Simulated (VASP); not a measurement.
# Mg3Cu (Pmm2) in VASP: settings compared, part 2 of 2

VASP 6.6.1. Earlier steps stand in the parts before.

## 4. Single point, LDA (strained)

Input file INCAR:

```
PREC = Accurate
ENCUT = 520
EDIFF = 1E-7
ISMEAR = 0
SIGMA = 0.1
LREAL = F
LASPH = T
NELM = 100
ALGO = Normal
ISIF = 2
LWAVE = F
LCHARG = T
GGA = CA
LELF = T
LVHAR = T
NBANDS = 16
```

Input file KPOINTS:

```
Automatic mesh
0
Gamma
  14 10 8
```

Input file POSCAR:

```
Mg3Cu
1.0
    3.1536563208      0.0000000000      0.0000000000
    0.0000000000      4.9940971959      0.0000000000
    0.0000000000      0.0000000000      5.2420414006
Mg Cu
3 1
Direct
    0.0000000000      0.0000000000      0.6801875115
    0.0000000000      0.5000000000      0.3084944511
    0.5000000000      0.5000000000      0.8352976808
    0.5000000000      0.0000000000      0.1760193565
```

Potentials or basis: VASP PAW LDA potentials, release 64 (Mg, Cu).

Command:

```console
$ cat potpaw_LDA.64/Mg/POTCAR potpaw_LDA.64/Cu/POTCAR > POTCAR
$ mpirun -np 1 vasp_std > vasp.out
```

OUTCAR:

```text
PREC = Accurate
   ENCUT = 520
   EDIFF = 1E-7
   ISMEAR = 0
   LREAL = F
   LASPH = T
   NELM = 100
   ISIF = 2
   GGA = CA

 ion  position               nearest neighbor table
   1  0.000  0.000  0.680-   4 3.04   4 3.04   3 3.06   3 3.06   3 3.06   3 3.06   4 3.08   4 3.08
                             2 3.17   2 3.17
   2  0.000  0.500  0.308-   3 2.94   3 2.94   4 3.03   4 3.03   4 3.03   4 3.03   1 3.17   1 3.17
                             3 3.18   3 3.18
   3  0.500  0.500  0.835-   2 2.94   2 2.94   1 3.06   1 3.06   1 3.06   1 3.06   4 3.07   4 3.07
                             2 3.18   2 3.18
   4  0.500  0.000  0.176-   2 3.03   2 3.03   2 3.03   2 3.03   1 3.04   1 3.04   3 3.07   3 3.07
                             1 3.08   1 3.08

  LATTYP: Found a simple orthorhombic cell.
 ALAT       =     3.1536563208
 B/A-ratio  =     1.5835895506
 C/A-ratio  =     1.6622107381

  Lattice vectors:

 A1 = (   3.1536563208,   0.0000000000,   0.0000000000)
 A2 = (   0.0000000000,   4.9940971959,   0.0000000000)
 A3 = (   0.0000000000,   0.0000000000,   5.2420414006)

Analysis of symmetry for initial positions (statically):
=====================================================================
 Subroutine PRICEL returns:
 Original cell was already a primitive cell.

 Routine SETGRP: Setting up the symmetry group for a
 simple orthorhombic supercell.

 Subroutine GETGRP returns: Found  4 space group operations
 (whereof  4 operations were pure point group operations)
 out of a pool of  8 trial point group operations.

The static configuration has the point symmetry C_2v.

Analysis of symmetry for dynamics (positions and initial velocities):
=====================================================================
 Subroutine PRICEL returns:
 Original cell was already a primitive cell.

 Routine SETGRP: Setting up the symmetry group for a
 simple orthorhombic supercell.

 Subroutine GETGRP returns: Found  4 space group operations
 (whereof  4 operations were pure point group operations)
 out of a pool of  8 trial point group operations.

The dynamic configuration has the point symmetry C_2v.

 Subroutine INISYM returns: Found  4 space group operations
 (whereof  4 operations are pure point group operations),
 and found     1 'primitive' translations

----------------------------------------------------------------------------------------

                                     Primitive cell

  volume of cell :      82.5604

  direct lattice vectors                    reciprocal lattice vectors
     3.153656321  0.000000000  0.000000000     0.317092257  0.000000000  0.000000000
     0.000000000  4.994097196  0.000000000     0.000000000  0.200236391  0.000000000
     0.000000000  0.000000000  5.242041401     0.000000000  0.000000000  0.190765376

  length of vectors
     3.153656321  4.994097196  5.242041401     0.317092257  0.200236391  0.190765376

  position of ions in fractional coordinates (direct lattice)
     0.000000000  0.000000000  0.680187512
     0.000000000  0.500000000  0.308494451
     0.500000000  0.500000000  0.835297681
     0.500000000  0.000000000  0.176019356

  ion indices of the primitive-cell ions
   primitive index   ion index
                 1           1
                 2           2
[... 32 lines left out ...]
  0.071429  0.000000  0.000000      2.000000
  0.142857  0.000000  0.000000      2.000000
  0.214286  0.000000  0.000000      2.000000
  0.285714  0.000000  0.000000      2.000000
  0.357143  0.000000  0.000000      2.000000
[... 16 lines left out ...]
  0.428571  0.200000  0.000000      4.000000
  0.500000  0.200000  0.000000      2.000000
 [... further k-points ...]
   k-points           NKPTS =    240   k-points in BZ     NKDIM =    240   number of bands    NBANDS=     16
   number of dos      NEDOS =    301   number of ions     NIONS =      4
   total plane-waves  NPLWV =  38400
   dimension x,y,z NGX =    24 NGY =   40 NGZ =   40
   dimension x,y,z NGXF=    48 NGYF=   80 NGZF=   80
   ions per type =               3   1
   NGX,Y,Z   is equivalent  to a cutoff of  12.65, 13.32, 12.69 a.u.
   NGXF,Y,Z  is equivalent  to a cutoff of  25.30, 26.63, 25.37 a.u.
 SYSTEM =  unknown system
   PREC   = accura    normal or accurate (medium, high low for compatibility)
   ISTART =      0    job   : 0-new  1-cont  2-samecut
   ICHARG =      2    charge: 1-file 2-atom 10-const
   ISPIN  =      1    spin polarized calculation?
   LNONCOLLINEAR =      F non collinear calculations
   LSORBIT =      F    spin-orbit coupling
   LASPH  =      T    aspherical Exc in radial PAW
   ENCUT  =  520.0 eV  38.22 Ry    6.18 a.u.   5.86  9.29  9.75*2*pi/ulx,y,z
   NELM   =    100;   NELMIN=  2; NELMDL= -5     # of ELM steps
   EDIFF  = 0.1E-06   stopping-criterion for ELM
   LREAL  =      F    real-space projection
   EDIFFG = 0.1E-05   stopping-criterion for IOM
   NSW    =      0    number of steps for IOM
   IBRION =     -1    ionic relax: 0-MD 1-quasi-New 2-CG
   NFREE  =      0    steps in history (QN), initial steepest desc. (CG)
   ISIF   =      2    stress and relaxation
   ISYM   =      2    0-nonsym 1-usesym 2-fastsym
   POTIM  = 0.5000    time-step for ionic-motion
   TEBEG  =    0.0;   TEEND  =   0.0 temperature during run
   PSTRESS=    0.0 pullay stress
   NELECT =      17.0000    total number of electrons
   NUPDOWN=      -1.0000    fix difference up-down
   EMIN   =  10.00;   EMAX   =-10.00  energy-range for DOS
   EFERMI =   0.00;   METHOD = LEGACY
   ISMEAR =     0;   SIGMA  =   0.10  broadening in eV -4-tet -1-fermi 0-gaus
   EFERMI_NEDOS =   21; number of points for ismear=-14 and -15
   IALGO  =     38    algorithm
   IMIX   =      4    mixing-type and parameters
     AMIX     =   0.40;   BMIX     =  1.00
     AMIX_MAG =   1.60;   BMIX_MAG =  1.00
  volume/ion in A,a.u.               =      20.64       139.29
  Fermi-wavevector in a.u.,A,eV,Ry     =   0.966720  1.826835 12.715282  0.934547
  Thomas-Fermi vector in A             =   2.096545
   LORBIT       =      0    0 simple, 1 ext, 2 COOP (PROOUT), +10 PAW based schemes
   GGA     = CA    functional components
   LHFCALC =     F    Hartree Fock is set to
   AEXX    =    0.0000 exact exchange contribution
   IVDW    =     0    specifies the selected vdW correction
   LEPSILON=     F    determine dielectric tensor
   LRPA    =     F    only Hartree local field effects (RPA)
 non-spin polarized calculation
 Gauss-broadening in eV      SIGMA  =   0.10
  energy-cutoff  :      520.00
  volume of cell :       82.56
 maximum number of plane-waves:      2244
 NGX is ok and might be reduce to    24
   NGX = 11   NGY = 19   NGZ = 19

 number of electron      17.0000017 magnetization

 Free energy of the ion-electron system (eV)
  ---------------------------------------------------
  ext. energy  EPLUGINS =         0.00000000
  ---------------------------------------------------
  free energy    TOTEN  =        -9.70401298 eV

  energy without entropy =       -9.69463447  energy(sigma->0) =       -9.69932373

 E-fermi :   2.8707     XC(G=0):  -9.3009

 val. band max:        2.8703548694   @ k =   0.0000   0.0000   0.5000
 cond. band min:       2.8788657179   @ k =   0.1429   0.0000   0.0000
 fundamental gap:      0.0085108486
 Fermi energy:         2.8707416570

 k-point     1 :       0.0000    0.0000    0.0000
  band No.  band energies     occupation
      1      -4.1936      2.00000
      2      -0.3027      2.00000
      3      -0.0547      2.00000
      4       0.1989      2.00000
      5       0.5227      2.00000
      6       0.5228      2.00000
[... 433 lines left out ...]
      3       0.0394      2.00000
      4       0.1579      2.00000
      5       0.2718      2.00000
      6       0.2984      2.00000
[... 8 lines left out ...]
     15       7.9945      0.00000
     16       8.1919      0.00000

 [... further k-points ...]

------------------------ aborting loop because EDIFF is reached ----------------------------------------

  FORCE on cell =-STRESS in cart. coord.  units (eV):
  Direction    XX          YY          ZZ          XY          YZ          ZX
  --------------------------------------------------------------------------------------
  -------------------------------------------------------------------------------------
  Total       -2.6597987     -4.2948024     -3.4089962      0.0000000      0.0000000      0.0000000
  in kB      -51.6163806    -83.3454639    -66.1554005      0.0000000      0.0000000      0.0000000
  external PRESSURE =     -67.0390817 kB  Pullay stress =       0.0000000 kB

 VOLUME and BASIS-vectors are now :
 -----------------------------------------------------------------------------
  energy-cutoff  :      520.00
  volume of cell :       82.56
      direct lattice vectors                 reciprocal lattice vectors
     3.153656321  0.000000000  0.000000000     0.317092257  0.000000000  0.000000000
     0.000000000  4.994097196  0.000000000     0.000000000  0.200236391  0.000000000
     0.000000000  0.000000000  5.242041401     0.000000000  0.000000000  0.190765376

 POSITION                                       TOTAL-FORCE (eV/Angst)
 -----------------------------------------------------------------------------------
      0.00000      0.00000      3.56557         0.000000      0.000000     -0.026494
      0.00000      2.49705      1.61714         0.000000      0.000000      0.154167
      1.57683      2.49705      4.37867         0.000000      0.000000     -0.040492
      1.57683      0.00000      0.92270         0.000000      0.000000     -0.087181
 -----------------------------------------------------------------------------------
    total drift:                                0.000000      0.000000     -0.001158

  FREE ENERGIE OF THE ION-ELECTRON SYSTEM (eV)
  ---------------------------------------------------
  free  energy   TOTEN  =        -9.7040129805 eV

  energy  without entropy=       -9.6946344737  energy(sigma->0) =       -9.69932373
```

Run time: 94 s. Hardware: 1 thread of Intel Xeon 6975P-C (Granite Rapids), shared host; peak memory 0.42 GiB.

Results:

| Quantity | Value |
| --- | --- |
| Free energy | -9.7040 eV |
| Pressure | -6.7 GPa |
| Largest force | 0.154 eV/Å |
| Band gap on the k mesh | zero (an odd number of electrons rules out a gap without spin polarisation) |

Forces on the atoms (eV/Å):
```
Mg   0.000  0.000 -0.026
Mg   0.000  0.000  0.154
Mg   0.000  0.000 -0.040
Cu   0.000  0.000 -0.087
```

Stress tensor (GPa, compression positive):
```
-5.16  0.00  0.00
 0.00 -8.33  0.00
 0.00  0.00 -6.62
```

Levels at points of the mesh, in eV from the Fermi level:
```csv
k point,band 7,band 8,band 9,band 10,band 11,band 12
"(0.00, 0.00, 0.00)",-1.61,-1.34,-1.31,-0.20,3.51,4.06
"(0.50, 0.00, 0.00)",-1.76,1.73,1.82,1.90,2.08,2.29
"(0.00, 0.50, 0.00)",-2.35,-0.63,-0.30,0.47,0.64,5.82
"(0.50, 0.50, 0.00)",-1.52,-1.32,-1.24,2.78,2.87,3.04
"(0.00, 0.00, 0.50)",-2.35,0.00,0.34,0.46,0.85,4.87
"(0.50, 0.00, 0.50)",-1.79,-1.32,-1.29,3.19,3.22,3.87
"(0.00, 0.50, 0.50)",-2.35,-2.35,-2.30,5.65,5.97,6.16
"(0.50, 0.50, 0.50)",-0.92,-0.83,-0.38,-0.22,0.13,0.62
```

Caveat: the cell differs from its parent crystal (strained); the cell stands under tension.

## 5. Summary

| level | potentials or basis | cell | gap on the mesh (eV) | pressure (GPa) | largest force (eV/Å) |
| --- | --- | --- | --- | --- | --- |
| PBEsol | VASP PAW PBE potentials, release 64 (Mg, Cu) | a = 2.817, b = 4.768, c = 5.297 Å, 4 atoms, atomic positions A | none | 4.8 | 2.46 |
| PBEsol | VASP PAW PBE potentials, release 64 (Mg, Cu) | a = 3.065, b = 5.149, c = 5.400 Å, 4 atoms, atomic positions B | none | -5.4 | 0.17 |
| LDA | VASP PAW LDA potentials, release 64 (Mg, Cu) | a = 3.154, b = 4.994, c = 5.242 Å, 4 atoms, atomic positions C | none | -6.7 | 0.15 |

Alike in all rows: task single point; no spin polarisation; k mesh 14 × 10 × 8; cutoff (eV) 520; smearing gaussian 0.1 eV.

Caveats: the PAW data sets were made with another functional, which shifts forces and pressure a little (at least some runs); the cell stands under tension (at least some runs); the stress differs along the axes, from -2 to 12 GPa (at least some runs).

Total energies depend on the potentials used, so only differences within one code and one set of settings carry meaning.
